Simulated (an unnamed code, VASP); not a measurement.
# Si57O97 (amorphous SiO1.7): VASP beside the unnamed code

One calculation is typed for both programs; each brings its own data sets. How far apart do they land? The cell is taken from a series of runs on this material, whose earlier steps may have relaxed, scaled, displaced or heated it; both programs get it as it stands.

Method: plane waves, with VASP 6.6.1 beside it; PBEsol, in the unnamed code.

### 1. The starting structure

The cell holds 154 atoms: 57 Si and 97 O. Cell: a = 13.312 Å, b = 13.312 Å, c = 13.312 Å, α = 90.0°, β = 90.0°, γ = 90.0°. As first built, before any earlier steps moved the atoms or strained the cell (in the runner's words): 154 atoms (57 Si, 97 O) placed at random at 2.22 g/cm^3, melted at 5000 K for 10 ps at fixed volume with the Tersoff Si-O potential (Munetoh et al., Comput. Mater. Sci. 39, 334 (2007)). Quenched from 5000 K to 100 K at 100 K/ps and fixed volume, held 5 ps.

### 2. VASP: single point, PBEsol

A single point takes one fixed geometry, so differences don't come from the geometry; what else differs is listed under the comparison.

Lines of VASP's logs that name or quote its potential files are left out.

Input file INCAR:

```
SYSTEM = Si57O97
PREC = Accurate
ENCUT = 600
EDIFF = 1E-06
NELM = 120
ISMEAR = 0
SIGMA = 0.05
LREAL = Auto
ALGO = Normal
GGA = PS
NBANDS = 512
LORBIT = 11
LWAVE = .FALSE.
LCHARG = .FALSE.
ISIF = 2
LASPH = .TRUE.
GGA_COMPAT = .FALSE.
```

Input file POSCAR:

```
Si57O97
1.0
   13.3125000000      0.0000000000      0.0000000000
    0.0000000000     13.3125000000      0.0000000000
    0.0000000000      0.0000000000     13.3125000000
Si O
57 97
Direct
    0.1158100000      0.1927300000      0.9934800000
    0.6491300000      0.2960400000      0.2380800000
    0.1652800000      0.9822200000      0.0856700000
    0.9490900000      0.3590100000      0.6320700000
    0.7542400000      0.2264900000      0.5924600000
    0.8221400000      0.6854800000      0.3668800000
    0.1912100000      0.3764000000      0.1186100000
    0.4919500000      0.2421000000      0.0966700000
    0.8798600000      0.2316200000      0.2720600000
    0.0511500000      0.7855300000      0.7313600000
    0.9801700000      0.0136900000      0.2313800000
    0.6840300000      0.9840600000      0.2754600000
    0.3854500000      0.2812300000      0.5396500000
    0.2460200000      0.7226700000      0.2405400000
    0.6969500000      0.2091500000      0.8203500000
    0.1443300000      0.7802200000      0.9498400000
    0.6383100000      0.6359500000      0.6506200000
    0.3184000000      0.2689400000      0.7672600000
    0.4940400000      0.1296600000      0.3027900000
    0.3487600000      0.9430500000      0.2263400000
    0.1970800000      0.5380200000      0.9577800000
    0.5217900000      0.4357700000      0.6376800000
    0.9643600000      0.4350500000      0.2985800000
    0.0827300000      0.5696200000      0.1400700000
    0.1722900000      0.7704400000      0.4591200000
    0.7364200000      0.9192300000      0.8717400000
    0.8053500000      0.5821300000      0.8145100000
    0.8812700000      0.8184500000      0.1918700000
    0.7556300000      0.5148100000      0.2163600000
    0.4079900000      0.6283300000      0.7089400000
[... 118 atom lines left out ...]
    0.4515200000      0.8832600000      0.2014800000
    0.6853400000      0.4964700000      0.1135300000
    0.7910200000      0.6231500000      0.2632400000
    0.2243100000      0.7126900000      0.3626000000
    0.4280300000      0.5073800000      0.6786500000
    0.7624100000      0.6110800000      0.6853700000
```

Input file KPOINTS:

```
Automatic mesh
0
Gamma
1 1 1
0 0 0
```

Potentials, in the order of the species: Si and O (PBE family, release 64).

The run is started by

```sh
export OMP_NUM_THREADS=3
mpirun -np 1 vasp_gam
```

Numbers of over 12 decimals in the logs are rounded to 6 here.

The log of the run:

```text
[banner, memory and clock lines left out]
running    1 mpi-ranks, on    1 nodes
[...]
Offloading initialized ...    1 GPUs detected
[...]
|                                                                             |
|               ----> ADVICE to this user running VASP <----                  |
|                                                                             |
|     You enforced a specific xc type in the INCAR file but a different       |
|     [... a line on the potential file left out ...]
|     I HOPE YOU KNOW WHAT YOU ARE DOING!                                     |
|                                                                             |

 LDA part: xc-table for (Slater+PW92), standard interpolation
 POSCAR, INCAR and KPOINTS ok, starting setup
[...]
entering main loop
       N       E                     dE             d eps       ncg     rms          rms(c)
DAV:   1     0.777899902239E+04    0.77790E+04   -0.50042E+05  1040   0.170E+03
DAV:   2    -0.496872596879E+03   -0.82759E+04   -0.80209E+04  1264   0.380E+02
DAV:   3    -0.127260275475E+04   -0.77573E+03   -0.76395E+03  1224   0.121E+02
DAV:   4    -0.129263630697E+04   -0.20034E+02   -0.19774E+02  1200   0.201E+01
[...]
DAV:  26    -0.114227198302E+04   -0.60375E-05   -0.15727E-05  1096   0.454E-03    0.607E-03
DAV:  27    -0.114227198465E+04   -0.16266E-05   -0.23968E-06   776   0.205E-03    0.455E-03
DAV:  28    -0.114227198545E+04   -0.79432E-06   -0.33194E-06   752   0.188E-03
   1 F= -.11422720E+04 E0= -.11422341E+04  d E =-.757836E-01
```

From OUTCAR (step 2):

```text
  Total      -13.3635954     14.0594250     21.2087315      5.9760615    -20.8103849    -30.5283392
  in kB       -9.0751756      9.5477114     14.4027829      4.0583246    -14.1322670    -20.7316992
  external PRESSURE =       4.9584395 kB  Pullay stress =       0.0000000 kB

  FREE ENERGIE OF THE ION-ELECTRON SYSTEM (eV)
  ---------------------------------------------------
  free  energy   TOTEN  =     -1142.2719854453 eV

  energy  without entropy=    -1142.1962018784  energy(sigma->0) =    -1142.23409366

[... 3 further parts left out ...]
[key lines of the parts left out:]
E-fermi :   4.6143
```

The run ends at a pressure of 0.50 GPa, with forces up to 7.7 eV/Å.

### 3. The unnamed code: single point, PBEsol

The unnamed code runs on its default PAW (the set named soft_2) files.

The same cell, functional, mesh and smearing now go to the unnamed code, which takes its cutoff from its data sets.

Input file input.yaml:

```yaml
crystal:
  lattice:
    - [13.3125, 0.0, 0.0]
    - [0.0, 13.3125, 0.0]
    - [0.0, 0.0, 13.3125]
  atoms:
    - { symbol: Si, position: [0.11581, 0.19273, 0.99348] }
    - { symbol: Si, position: [0.64913, 0.29604, 0.23808] }
    - { symbol: Si, position: [0.16528, 0.98222, 0.08567] }
    - { symbol: Si, position: [0.94909, 0.35901, 0.63207] }
    - { symbol: Si, position: [0.75424, 0.22649, 0.59246] }
    - { symbol: Si, position: [0.82214, 0.68548, 0.36688] }
    - { symbol: Si, position: [0.19121, 0.3764, 0.11861] }
    - { symbol: Si, position: [0.49195, 0.2421, 0.09667] }
    - { symbol: Si, position: [0.87986, 0.23162, 0.27206] }
    - { symbol: Si, position: [0.05115, 0.78553, 0.73136] }
    - { symbol: Si, position: [0.98017, 0.01369, 0.23138] }
    - { symbol: Si, position: [0.68403, 0.98406, 0.27546] }
    - { symbol: Si, position: [0.38545, 0.28123, 0.53965] }
    - { symbol: Si, position: [0.24602, 0.72267, 0.24054] }
    - { symbol: Si, position: [0.69695, 0.20915, 0.82035] }
    - { symbol: Si, position: [0.14433, 0.78022, 0.94984] }
    - { symbol: Si, position: [0.63831, 0.63595, 0.65062] }
    - { symbol: Si, position: [0.3184, 0.26894, 0.76726] }
    - { symbol: Si, position: [0.49404, 0.12966, 0.30279] }
    - { symbol: Si, position: [0.34876, 0.94305, 0.22634] }
    - { symbol: Si, position: [0.19708, 0.53802, 0.95778] }
    - { symbol: Si, position: [0.52179, 0.43577, 0.63768] }
    - { symbol: Si, position: [0.96436, 0.43505, 0.29858] }
    - { symbol: Si, position: [0.08273, 0.56962, 0.14007] }
    - { symbol: Si, position: [0.17229, 0.77044, 0.45912] }
    - { symbol: Si, position: [0.73642, 0.91923, 0.87174] }
    - { symbol: Si, position: [0.80535, 0.58213, 0.81451] }
    - { symbol: Si, position: [0.88127, 0.81845, 0.19187] }
    - { symbol: Si, position: [0.75563, 0.51481, 0.21636] }
    - { symbol: Si, position: [0.40799, 0.62833, 0.70894] }
[... 118 atom lines left out ...]
    - { symbol: O, position: [0.45152, 0.88326, 0.20148] }
    - { symbol: O, position: [0.68534, 0.49647, 0.11353] }
    - { symbol: O, position: [0.79102, 0.62315, 0.26324] }
    - { symbol: O, position: [0.22431, 0.71269, 0.3626] }
    - { symbol: O, position: [0.42803, 0.50738, 0.67865] }
    - { symbol: O, position: [0.76241, 0.61108, 0.68537] }
kpoints:
  mp_grid: { grid: [1, 1, 1] }
hamiltonian:
  xc: pbesol
scf:
  occupations: { method: gaussian, width: 0.05 }
output:
  forces: true
  stress: true
  populations: true
  dos:
    method: { smearing: { sigma: 0.1 } }
    de: 0.1
    projected: { site_lists: { O: [O], Si: [Si] } }
  eigenvalues: true
  write_density: true
  write_potential: true
  volumetric_format: npy
```

The run is started by

```sh
dft run input.yaml --threads 8 --pin off --max-ram 15872MiB --backend cpu --events-out ev --progress --plain --runs-dir out
```

The log of the run:

```text
Engine: dft, aarch64-unknown-linux-gnu
Pseudopotentials: kind: paw
Pseudopotential: Si, paw, valence charge 4, recommended cutoff 420 eV (normal), Si.paw
Pseudopotential: O, paw, valence charge 6, recommended cutoff 420 eV (normal), O.paw
Functional definition: PBEsol
  exchange = pbesol_x
  correlation = pbesol_c
Crystal: 154 atoms, lattice volume = 2359.277 Å³
Basis set: ecut = 420 eV, 46297 PW (Γ), exchange–correlation on 180×180×180 points (8 copies of the dense FFT grid, shifted against one another)
Bands: 559, of which v1, the nominal top of the filled ones, is band 405 counted from 1 (404 counted from 0)
Symmetry: 1 space group operations
Space group: P1 (ITA 1), of the structure as read, at distance tolerance 1.3e-4 Å
k-points: 1
Non-local potential: Si, projectors of the file, l = 0: 2, l = 1: 2, l = 2: 2
Non-local potential: O, projectors of the file, l = 0: 2, l = 1: 2, l = 2: 1
PAW form: soft (Blöchl's): semilocal exchange-correlation on the pseudo side does not see the compensation charge
PAW frozen core: Si, regenerated for the run's functional, and the local potential with it (the file was generated under x = pbe(κ = 0.804, μ = 0.219515), c = pbe(β = 0.066725))
PAW frozen core: O, regenerated for the run's functional, and the local potential with it (the file was generated under x = pbe(κ = 0.804, μ = 0.219515), c = pbe(β = 0.066725))
PAW one-centre angular grid: Si, 110 points (default); XC on 64 Gauss nodes
PAW one-centre angular grid: O, 110 points (default); XC on 64 Gauss nodes
Initial density: superposition of atomic densities (neutral atoms: chi_scale 0, normalization atom), corrected by the library's trained network
Initial wavefunctions: pseudopotential atomic-orbital guess
Functional: x = pbesol(κ = 0.804, μ = 0.123457), c = pbesol(β = 0.046)
SCF iter   1: F=—  HF=-89891.451985 eV  |F-HF|=—  |Δ(HF+E_count)|=         —  Δρ=1.57e-2  dr2=1.71e1  ethr=1.77e-3  ⟨swp⟩=6.0  Hψ=2702  notcnv=0  defer=82
preconditioner: auto → LDOS  [metal: Δε(μ)=0.038 eV  Ē_g=14.241 eV  σ=0.050 eV  W_gap=0.41  n_scr=460 (ndim 8)  ℏωp=21.5 eV  f_vac=0.181  D(μ)=42.73/eV (n_scr^D=250)  β→1.0]
SCF iter   2: F=—  HF=-89891.530420 eV  |F-HF|=—  |Δ(HF+E_count)|=   7.84e-2  Δρ=1.72e-2  dr2=1.47e1  ethr=1.77e-3  ⟨swp⟩=3.0  Hψ=969  notcnv=0  defer=142
SCF iter   3: F=—  HF=-89889.904627 eV  |F-HF|=—  |Δ(HF+E_count)|=    1.63e0  Δρ=6.01e-3  dr2=3.24e0  ethr=1.77e-3  ⟨swp⟩=2.0  Hψ=634  notcnv=0  defer=142
SCF iter   4: F=—  HF=-89889.759245 eV  |F-HF|=—  |Δ(HF+E_count)|=   1.45e-1  Δρ=4.87e-3  dr2=1.93e0  ethr=4.00e-4  ⟨swp⟩=2.0  Hψ=644  notcnv=0  defer=142
SCF iter   5: F=—  HF=-89889.739854 eV  |F-HF|=—  |Δ(HF+E_count)|=   1.94e-2  Δρ=4.71e-3  dr2=1.71e0  ethr=2.38e-4  ⟨swp⟩=3.0  Hψ=436  notcnv=0  defer=142
SCF iter   6: F=—  HF=-89889.756493 eV  |F-HF|=—  |Δ(HF+E_count)|=   1.66e-2  Δρ=6.31e-3  dr2=5.60e0  ethr=2.11e-4  ⟨swp⟩=2.0  Hψ=438  notcnv=0  defer=142  recentre
SCF iter   7: F=—  HF=-89889.670817 eV  |F-HF|=—  |Δ(HF+E_count)|=   8.57e-2  Δρ=2.07e-3  dr2=2.37e-1  ethr=2.11e-4  ⟨swp⟩=2.0  Hψ=418  notcnv=0  defer=142
SCF iter   8: F=—  HF=-89889.656092 eV  |F-HF|=—  |Δ(HF+E_count)|=   1.47e-2  Δρ=1.04e-3  dr2=5.64e-2  ethr=2.93e-5  ⟨swp⟩=2.0  Hψ=429  notcnv=0  defer=142
SCF iter   9: F=—  HF=-89889.653242 eV  |F-HF|=—  |Δ(HF+E_count)|=   2.85e-3  Δρ=7.44e-4  dr2=2.12e-2  ethr=6.96e-6  ⟨swp⟩=2.0  Hψ=428  notcnv=0  defer=142
SCF iter  10: F=—  HF=-89889.652295 eV  |F-HF|=—  |Δ(HF+E_count)|=   9.47e-4  Δρ=6.77e-4  dr2=2.95e-2  ethr=2.62e-6  ⟨swp⟩=2.0  Hψ=430  notcnv=0  defer=142
SCF iter  11: F=—  HF=-89889.651004 eV  |F-HF|=—  |Δ(HF+E_count)|=   1.29e-3  Δρ=4.99e-4  dr2=2.16e-2  ethr=2.62e-6  ⟨swp⟩=2.0  Hψ=431  notcnv=0  defer=142
SCF iter  12: F=—  HF=-89889.650329 eV  |F-HF|=—  |Δ(HF+E_count)|=   6.75e-4  Δρ=2.63e-4  dr2=3.17e-3  ethr=2.62e-6  ⟨swp⟩=2.0  Hψ=428  notcnv=0  defer=142
SCF iter  13: F=—  HF=-89889.650160 eV  |F-HF|=—  |Δ(HF+E_count)|=   1.69e-4  Δρ=1.83e-4  dr2=1.48e-3  ethr=3.92e-7  ⟨swp⟩=2.0  Hψ=609  notcnv=0  defer=142
SCF iter  14: F=—  HF=-89889.650125 eV  |F-HF|=—  |Δ(HF+E_count)|=   3.54e-5  Δρ=1.77e-4  dr2=1.46e-3  ethr=1.82e-7  ⟨swp⟩=2.0  Hψ=435  notcnv=0  defer=142
SCF iter  15: F=—  HF=-89889.650068 eV  |F-HF|=—  |Δ(HF+E_count)|=   5.70e-5  Δρ=1.04e-4  dr2=4.07e-4  ethr=1.80e-7  ⟨swp⟩=2.0  Hψ=418  notcnv=0  defer=142
SCF iter  16: F=—  HF=-89889.650041 eV  |F-HF|=—  |Δ(HF+E_count)|=   2.69e-5  Δρ=7.90e-5  dr2=2.36e-4  ethr=5.02e-8  ⟨swp⟩=2.0  Hψ=430  notcnv=0  defer=142
SCF iter  17: F=—  HF=-89889.650031 eV  |F-HF|=—  |Δ(HF+E_count)|=   9.80e-6  Δρ=6.02e-5  dr2=1.50e-4  ethr=2.91e-8  ⟨swp⟩=2.0  Hψ=608  notcnv=0  defer=142
SCF iter  18: F=—  HF=-89889.650022 eV  |F-HF|=—  |Δ(HF+E_count)|=   9.34e-6  Δρ=3.27e-5  dr2=5.20e-5  ethr=1.85e-8  ⟨swp⟩=2.0  Hψ=815  notcnv=0  defer=142
[...]
--- Löwdin populations: 154 sites ---
  site symbol       q [e]
     0     Si      2.7622
     1     Si      2.5611
     2     Si      2.2664
     3     Si      2.5044
     4     Si      2.2929
     5     Si      2.3986
     6     Si      2.7102
     7     Si      2.6600
     8     Si      2.7544
     9     Si      2.4590
    10     Si      2.3556
    11     Si      2.3154
    12     Si      2.3807
    13     Si      2.2813
    14     Si      2.3051
    15     Si      2.3019
    16     Si      2.4296
    17     Si      2.3076
    18     Si      2.3757
    19     Si      2.2730
    20     Si      2.3829
    21     Si      2.3611
    22     Si      2.4284
    23     Si      2.3099
[...]
146      O      6.7368
   147      O      6.7506
   148      O      6.7755
   149      O      6.7320
   150      O      6.7567
   151      O      6.7655
   152      O      6.7674
   153      O      6.6989
  spilling = 0.015034 (of n_electrons = 810.000000)
```

It took 57 s on 8 threads of Arm Neoverse V1, shared host; peak memory 3.4 GiB.

### 4. Differences

Known differences besides the potentials themselves: the cutoff is 420 eV in the unnamed code and 600 eV in VASP (PREC = Accurate, projectors in real space); the unnamed code makes its cores anew for this functional, VASP keeps those of its PBE data sets. Total energies have different zeros and are not compared.

Compared:

| quantity | unnamed code | VASP | difference |
| --- | --- | --- | --- |
| pressure (GPa) | 0.24 | 0.50 | -0.25 |

Forces on 9 of the 154 atoms, those with the largest forces and the largest differences (eV/Å; atoms numbered as in POSCAR):

| atom | unnamed code x, y, z | VASP x, y, z |
| --- | --- | --- |
| Si17 | -3.703, -0.468, -0.793 | -3.614, -0.428, -0.739 |
| Si22 | 0.627, 3.512, 2.789 | 0.597, 3.415, 2.726 |
| Si32 | -0.957, 2.334, 3.720 | -0.975, 2.299, 3.720 |
| Si40 | -1.342, 1.054, 4.905 | -1.408, 1.058, 4.964 |
| Si51 | -0.510, -0.598, -0.460 | -0.584, -0.681, -0.433 |
| O87 | -2.412, -0.624, 3.639 | -2.417, -0.573, 3.635 |
| O88 | -3.118, 1.311, -3.499 | -3.148, 1.301, -3.471 |
| O116 | 6.313, 4.345, -1.305 | 6.298, 4.288, -1.305 |
| O134 | -3.596, -2.063, 2.111 | -3.585, -2.049, 2.096 |

The forces differ by 26 meV/Å r.m.s., which is 1.9 % of the r.m.s. force of 1.338 eV/Å (both taken over all components).

### 5. Summary of results

```json
{
  "r.m.s. force difference (single point, PBEsol)": "1.9 % of the r.m.s. force"
}
```

**Reading.** The r.m.s. force difference is 1.9 % of the r.m.s. force (single point, PBEsol), within the 3 % picked in this series as the mark of a large difference. Such differences can come from data sets, numerical settings and the points named under the comparisons, not from the functional's error against experiment.

[Lines on the potential files, build, host, timing and source positions are cut from VASP's logs without a mark.]

[Logs are printed without paths, hosts, clocks, repeated set-up lines and the standing remarks that a program may print on its own settings, such as how far it seeks lower states.]

[Hosts, paths, dates, database ids (printed as entryN), source tags and the programs' standing remarks are cut or masked in the printed files.]

[VASP runs that did not converge can be left out without a line of their own.]
